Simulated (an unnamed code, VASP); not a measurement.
**Cross-check of AlN between VASP and the unnamed code**

Wanted: the spread between two codes on one cell, functional and k mesh. The structure shown comes from an earlier run, which isn't shown and may have moved the atoms alone.

Calculated with the unnamed code; plane waves, with VASP 6.6.1 beside it; LDA.

### 1. Starting point

It takes space group P6_3/mmc (No. 194, hexagonal). The conventional cell has a = 3.334 Å, b = 3.334 Å, c = 3.948 Å, α = 90.00°, β = 90.00°, γ = 120.00°. Al has 5 N at 1.92 to 1.97 Å nearest. Nearest to N lie 5 Al at 1.92 to 1.97 Å. Farther neighbours and most contacts between anions are not listed.

Structure file:

```cif
data_structure
_symmetry_space_group_name_H-M 'P 1'
_symmetry_Int_Tables_number 1
_cell_length_a 3.3339
_cell_length_b 3.3339
_cell_length_c 3.9477
_cell_angle_alpha 90.000
_cell_angle_beta 90.000
_cell_angle_gamma 120.000
_cell_volume 38.00
loop_
_atom_site_label
_atom_site_type_symbol
_atom_site_fract_x
_atom_site_fract_y
_atom_site_fract_z
_atom_site_occupancy
Al1 Al 0.66667 0.33333 0.94100 1
Al2 Al 0.33333 0.66667 0.44100 1
N3 N 0.66667 0.33333 0.44100 1
N4 N 0.33333 0.66667 0.94100 1
```

### 2. The unnamed code: elastic constants, LDA

The unnamed code runs on its default PAW (the set named soft_2) files.

Elastic constants are differences of stresses under small strains, so they test the stress and the mesh.

The input, input.yaml:

```yaml
crystal:
  lattice:
    - [3.3338880226, 0.0, 0.0]
    - [-1.6669440113, 2.8872317209, 0.0]
    - [0.0, 0.0, 3.9476800824]
  atoms:
    - { symbol: Al, position: [0.6666666667, 0.3333333333, -0.0589999544] }
    - { symbol: Al, position: [0.3333333333, 0.6666666667, 0.4410000456] }
    - { symbol: "N", position: [0.6666666667, 0.3333333333, 0.4409999544] }
    - { symbol: "N", position: [0.3333333333, 0.6666666667, 0.9409999544] }
kpoints:
  mp_grid: { grid: [2, 2, 2] }
hamiltonian:
  xc: lda
scf:
  occupations: { method: gaussian, width: 0.02 }
output:
  forces: true
  stress: true
  eigenvalues: true
elastic:
  mode: relaxed_ion
  stencil: two_point
```

On the command line:

```bash
$ dft run input.yaml --threads 4 --pin off --max-ram 8192MiB --backend cpu --events-out ev --progress --plain --runs-dir out
```

Numbers of over 12 decimals in the logs are rounded to 6 here.

Output:

```text
Engine: dft, aarch64-unknown-linux-gnu
Pseudopotentials: kind: paw
Pseudopotential: Al, paw, valence charge 3, recommended cutoff 420 eV (normal), Al.paw
Pseudopotential: N, paw, valence charge 5, recommended cutoff 420 eV (normal), N.paw
Functional definition: SPW92
  exchange = slater_x
  correlation = pw_c
Crystal: 4 atoms, lattice volume = 37.999 Å³
Basis set: ecut = 420 eV, 769 PW (Γ)
Bands: 12, of which v1, the nominal top of the filled ones, is band 8 counted from 1 (7 counted from 0)
Symmetry: 24 space group operations
Space group: P63/mmc (ITA 194), of the structure as read, at distance tolerance 3.4e-5 Å
k-points: 4 of 8
Non-local potential: Al, projectors of the file, l = 0: 2, l = 1: 2, l = 2: 1
Non-local potential: N, projectors of the file, l = 0: 2, l = 1: 2, l = 2: 1
PAW form: soft (Blöchl's): semilocal exchange-correlation on the pseudo side does not see the compensation charge
PAW frozen core: Al, regenerated for the run's functional, and the local potential with it (the file was generated under x = pbe(κ = 0.804, μ = 0.219515), c = pbe(β = 0.066725))
PAW frozen core: N, regenerated for the run's functional, and the local potential with it (the file was generated under x = pbe(κ = 0.804, μ = 0.219515), c = pbe(β = 0.066725))
PAW one-centre angular grid: Al, 110 points (default); XC on 64 Gauss nodes
PAW one-centre angular grid: N, 110 points (default); XC on 64 Gauss nodes
Initial density: superposition of atomic densities (neutral atoms: chi_scale 0, normalization atom), corrected by the library's trained network
Initial wavefunctions: pseudopotential atomic-orbital guess
Functional: x = slater, c = lda
SCF iter   1: F=—  HF=-1778.927465 eV  |F-HF|=—  |Δ(HF+E_count)|=         —  Δρ=8.82e-3  dr2=1.38e-2  ethr=1.77e-3  ⟨swp⟩=6.2  Hψ=294  notcnv=0
preconditioner: auto → none  [insulator: Δε(μ)=3.701 eV  Ē_g=13.668 eV  σ=0.020 eV  W_gap=1.00  n_scr=8 (ndim 8)  ℏωp=24.1 eV  f_vac=0.000  D(μ)=0.00/eV (n_scr^D=0)  ε∞_Penn≈4.1]
SCF iter   2: F=—  HF=-1778.923703 eV  |F-HF|=—  |Δ(HF+E_count)|=   3.76e-3  Δρ=4.10e-3  dr2=2.12e-3  ethr=8.63e-5  ⟨swp⟩=3.0  Hψ=121  notcnv=0
SCF iter   3: F=—  HF=-1778.923121 eV  |F-HF|=—  |Δ(HF+E_count)|=   5.82e-4  Δρ=1.69e-3  dr2=4.08e-4  ethr=1.32e-5  ⟨swp⟩=2.2  Hψ=81  notcnv=0
SCF iter   4: F=—  HF=-1778.923013 eV  |F-HF|=—  |Δ(HF+E_count)|=   1.08e-4  Δρ=8.78e-5  dr2=1.35e-6  ethr=2.55e-6  ⟨swp⟩=2.5  Hψ=82  notcnv=0
SCF iter   5: F=—  HF=-1778.923011 eV  |F-HF|=—  |Δ(HF+E_count)|=   1.59e-6  Δρ=8.16e-6  dr2=1.23e-8  ethr=8.42e-9  ⟨swp⟩=1.5  Hψ=61  notcnv=0
SCF iter   6: F=—  HF=-1778.923011 eV  |F-HF|=—  |Δ(HF+E_count)|=   2.42e-9  Δρ=2.59e-6  dr2=1.11e-9  ethr=7.66e-11  ⟨swp⟩=1.8  Hψ=68  notcnv=0
SCF iter   7: F=—  HF=-1778.923011 eV  |F-HF|=—  |Δ(HF+E_count)|=  2.06e-10  Δρ=7.12e-8  dr2=6.27e-13  ethr=6.95e-12  ⟨swp⟩=1.2  Hψ=52  notcnv=0
SCF iter   8: F=-1778.923011 eV  HF=-1778.923011 eV  |F-HF|=6.82e-13  |Δ(HF+E_count)|=  1.36e-12  Δρ=6.54e-9  dr2=7.80e-15  ethr=1.00e-12  ⟨swp⟩=4.0  Hψ=160  notcnv=0
SCF 1 converged in 8 iterations: F = -1778.923011 eV  dr2 = 7.80e-15
  greatest PAW one-centre occupation: 0.780 electrons in one spin orbital (limit 2), on the N atom at site 3 (counted from 0), in its partial waves of l = 0
Crystal: 4 atoms, lattice volume = 37.923 Å³
Symmetry: 8 space group operations
k-points: 6 of 8
Initial density: handed on by an earlier stage of this run
Initial wavefunctions: pseudopotential atomic-orbital guess (no wavefunctions were taken with the density)
iter 1 solved again at ethr=6.65e-6 eV; its pass at ethr=3.10e-3 eV (dr2=1.06e-3 eV) is discarded
SCF iter   1: F=—  HF=-1778.923325 eV  |F-HF|=—  |Δ(HF+E_count)|=         —  Δρ=1.90e-3  dr2=1.04e-3  ethr=6.65e-6  ⟨swp⟩=2.0  Hψ=593  notcnv=0
preconditioner: auto → none  [insulator: Δε(μ)=3.758 eV  Ē_g=13.709 eV  σ=0.020 eV  W_gap=1.00  n_scr=8 (ndim 8)  ℏωp=24.1 eV  f_vac=0.000  D(μ)=0.00/eV (n_scr^D=0)  ε∞_Penn≈4.1]
SCF iter   2: F=—  HF=-1778.922994 eV  |F-HF|=—  |Δ(HF+E_count)|=   3.31e-4  Δρ=6.37e-4  dr2=1.30e-4  ethr=6.50e-6  ⟨swp⟩=2.0  Hψ=119  notcnv=0
SCF iter   3: F=—  HF=-1778.922954 eV  |F-HF|=—  |Δ(HF+E_count)|=   4.00e-5  Δρ=2.64e-4  dr2=1.44e-5  ethr=8.14e-7  ⟨swp⟩=2.3  Hψ=113  notcnv=0
SCF iter   4: F=—  HF=-1778.922950 eV  |F-HF|=—  |Δ(HF+E_count)|=   3.55e-6  Δρ=6.11e-5  dr2=7.91e-7  ethr=9.00e-8  ⟨swp⟩=2.0  Hψ=120  notcnv=0
SCF iter   5: F=—  HF=-1778.922949 eV  |F-HF|=—  |Δ(HF+E_count)|=   1.52e-6  Δρ=7.54e-6  dr2=9.58e-9  ethr=4.94e-9  ⟨swp⟩=2.0  Hψ=120  notcnv=0
SCF iter   6: F=—  HF=-1778.922949 eV  |F-HF|=—  |Δ(HF+E_count)|=   2.29e-9  Δρ=4.74e-7  dr2=3.27e-11  ethr=5.98e-11  ⟨swp⟩=2.0  Hψ=119  notcnv=0
SCF iter   7: F=-1778.922949 eV  HF=-1778.922949 eV  |F-HF|=4.55e-13  |Δ(HF+E_count)|=  1.77e-11  Δρ=2.12e-8  dr2=6.98e-14  ethr=1.00e-12  ⟨swp⟩=3.2  Hψ=308  notcnv=0
[...]
SCF iter   3: F=—  HF=-1778.923372 eV  |F-HF|=—  |Δ(HF+E_count)|=  2.96e-12  Δρ=7.81e-8  dr2=1.18e-12  ethr=7.70e-14 (applied; sched 1.00e-12)  ⟨swp⟩=2.2  Hψ=110  notcnv=0
SCF iter   4: F=-1778.923372 eV  HF=-1778.923372 eV  |F-HF|=2.27e-13  |Δ(HF+E_count)|=  2.27e-13  Δρ=1.55e-8  dr2=4.66e-14  ethr=1.00e-12  ⟨swp⟩=3.0  Hψ=269  notcnv=0
SCF 15 converged in 4 iterations: F = -1778.923372 eV  dr2 = 4.66e-14
relax step   3: F+E_penalty+E_count = -1778.92337232 eV  Δ(F+E_penalty+E_count) = -4.113e-10 eV  max|allowed force component| = 2.583e-5 eV/Å  Δτ_max = 0.0000 Å  (4 SCF iters, accepted)
[...]
relax step   1: F+E_penalty+E_count = -1778.92337232 eV  Δ(F+E_penalty+E_count) = +0.000e0 eV  max|allowed force component| = 1.489e-4 eV/Å  Δτ_max = 0.0000 Å  (8 SCF iters, accepted)
[...]
relax step   2: F+E_penalty+E_count = -1778.92337232 eV  Δ(F+E_penalty+E_count) = -1.572e-9 eV  max|allowed force component| = 6.423e-5 eV/Å  Δτ_max = 0.0000 Å  (4 SCF iters, accepted)
[...]
relax step   3: F+E_penalty+E_count = -1778.92337232 eV  Δ(F+E_penalty+E_count) = -4.918e-10 eV  max|allowed force component| = 2.126e-5 eV/Å  Δτ_max = 0.0000 Å  (4 SCF iters, accepted)
iter 1 solved again at ethr=1.00e-12 eV; its pass at ethr=3.10e-3 eV (dr2=9.96e-14 eV) is discarded
SCF iter   1: F=—  HF=-1778.923372 eV  |F-HF|=—  |Δ(HF+E_count)|=         —  Δρ=1.69e-8  dr2=5.38e-14  ethr=1.00e-12  ⟨swp⟩=1.0  Hψ=437  notcnv=0
SCF iter   2: F=-1778.923372 eV  HF=-1778.923372 eV  |F-HF|=4.55e-13  |Δ(HF+E_count)|=  2.27e-13  Δρ=8.25e-9  dr2=1.07e-14  ethr=1.00e-12  ⟨swp⟩=4.0  Hψ=234  notcnv=0
SCF 20 converged in 2 iterations: F = -1778.923372 eV  dr2 = 1.07e-14
SCF converged after 8 iterations
Free energy (F): -1778.923011 eV
Harris-Foulkes:  -1778.923011 eV  (|F-HF|=6.82e-13)
Internal energy: -1778.923011 eV  (E = F + TS)
E sigma→0 (E₀):  -1778.923011 eV
Fermi energy:    10.868143 eV
--- Per-component energies (eV) ---
  E_band       = 44.022570
  E_kinetic    = 325.089205
  E_local      = -433.509625  (includes V_loc(G=0)·N_el)
  E_nonlocal   = 113.332589
  E_hartree    = 153.180684
  E_xc         = -203.239137
  E_vxc        = -217.943463  (∫ρ·V_xc dr)
  E_paw        = -1123.928624  (= ΣΔE_a)
  E_vpaw       = -49.307685  (= ΣTr[D̂ρ^β])
  E_aug_tail   = 0.000182  (compensation charges beyond the density's cutoff)
  E_ewald      = -610.119806
  E_core_change = 0.271521  (= ΣΔE_core)
  E_smearing   = -0.000000  (= −TS)
  E_closure    = -0.000000  (closes the sum)
  Σ components = -1778.923011   (vs F -1778.923011, Δ=0.00e0)
--- Forces (eV/Å), atoms counted from 1 ---
  atom   1  Al     0.00000000     0.00000000     0.00000000
  atom   2  Al    -0.00000000    -0.00000000    -0.00000000
  atom   3  N     -0.00000000    -0.00000000    -0.00000000
  atom   4  N     -0.00000000     0.00000000     0.00000000
  max |Σ_I F_I| component: 5.55e-17 eV/Å
--- Stress (GPa, compression-positive) ---
        0.001205       0.000000       0.000000
       -0.000000       0.001205      -0.000000
        0.000000      -0.000000      -0.000467
  P = ⅓ Tr σ = 0.0006 GPa (0.006 kbar)
--- Band table (eV) ---
  k-point 0: bands = [... 4 lower, 5.6754, 7.7334, 7.7334, 8.9846, 12.7517, 13.6689, 17.2374, 17.2374]
  k-point 1: bands = [... 4 lower, 6.6573, 6.6573, 6.6573, 6.6573, 15.0411, 15.0411, 17.2895, 17.2895]
  k-point 2: bands = [... 4 lower, 4.4109, 5.3888, 6.1118, 8.1405, 12.9641, 16.7605, 17.0649, 18.3133]
  k-point 3: bands = [... 4 lower, 5.8844, 5.8844, 7.4920, 7.4920, 14.4571, 14.4571, 19.8400, 19.8400]
--- Elastic constants: 3 strain directions × 2 members + reference (group order 24) ---
  dense FFT box of the reference and of every strained cell: 24×24×27
  strains applied: 11, 33, 23; error gains: componentwise 1.00 (the most a stress slope's error grows in a printed constant), spectral 1.41 (1 for all six strains in a standard setting)
  C = ∂σ_k/∂η_j (tension-positive GPa; Voigt order 11 22 33 23 13 12):
       356.608    152.140    150.553     -0.000      0.000      0.000
       152.140    356.608    150.553     -0.000      0.000      0.000
       149.034    149.034    471.064     -0.000      0.000      0.000
         0.000     -0.000      0.000    217.777     -0.000     -0.000
        -0.000      0.000     -0.000     -0.000    217.777      0.000
         0.000     -0.000      0.000      0.000      0.000    102.234
  reference stress σ⁰ (GPa):     -0.001     -0.001      0.000      0.000     -0.000      0.000
  C* (energy form; C + prestress term) asymmetry max|C*_kj − C*_jk| = 1.517e0 GPa — a small one proves nothing (zero by symmetry where the batch's group is 432, −43m or m−3m); a large one is finite-difference/SCF noise where every solve meets its electron count
  moduli (Voigt/Reuss/Hill, GPa): K = 231.97/228.69/230.33   G = 156.39/139.31/147.85   E = 365.37   ν = 0.236
  mechanically stable: yes (min eigenvalue of sym C = 102.23 GPa)
  the stresses are not corrected for the forces that the relaxations left standing (`elastic.f_tol`)
  strain η (Voigt 11):  stress-route row diagonal C_11 = 356.61 GPa, energy-path curvature d²(F+E_count+ΔE)/dδ²/Ω₀ = 342.31 GPa
         δ    σ_11 (GPa)             F (eV)   n_scf  n_hpsi   n_pw
    -2.000e-3      -0.7199       -1778.9229751       2     763    769   relax 4 steps, max|allowed force component| 4.69e-5 eV/Å
     2.000e-3       0.7065       -1778.9238147       2     764    769   relax 3 steps, max|allowed force component| 1.65e-6 eV/Å
  strain η (Voigt 33):  stress-route row diagonal C_33 = 471.06 GPa, energy-path curvature d²(F+E_count+ΔE)/dδ²/Ω₀ = 465.95 GPa
         δ    σ_33 (GPa)             F (eV)   n_scf  n_hpsi   n_pw
    -2.000e-3      -0.9390       -1778.9226246       7     942    758   relax 0 steps, max|allowed force component| 3.08e-16 eV/Å
     2.000e-3       0.9453       -1778.9230762       5     816    769   relax 0 steps, max|allowed force component| 2.08e-16 eV/Å
  strain η (Voigt 23):  stress-route row diagonal C_44 = 217.78 GPa, energy-path curvature d²(F+E_count+ΔE)/dδ²/Ω₀ = 206.88 GPa
         δ    σ_23 (GPa)             F (eV)   n_scf  n_hpsi   n_pw
    -2.000e-3      -0.4356       -1778.9233723       2     757    767   relax 3 steps, max|allowed force component| 2.58e-5 eV/Å
     2.000e-3       0.4356       -1778.9233723       2     755    767   relax 3 steps, max|allowed force component| 2.13e-5 eV/Å
```

Elapsed: 2.4 s, on 4 threads of Arm Neoverse V1, shared host; peak memory 0.27 GiB.

The column dr2 measures how far the density is from self-consistency, as an energy; F and HF (Harris–Foulkes) agree once it is small.

[end of part 1 of 2]

[Lines on the potential files, build, host, timing and source positions are cut from VASP's logs without a mark.]

[Logs are printed without paths, hosts, clocks, repeated set-up lines and the standing remarks that a program may print on its own settings, such as how far it seeks lower states.]

[Hosts, paths, dates, database ids (printed as entryN), source tags and the programs' standing remarks are cut or masked in the printed files.]

[VASP runs that did not converge can be left out without a line of their own.]
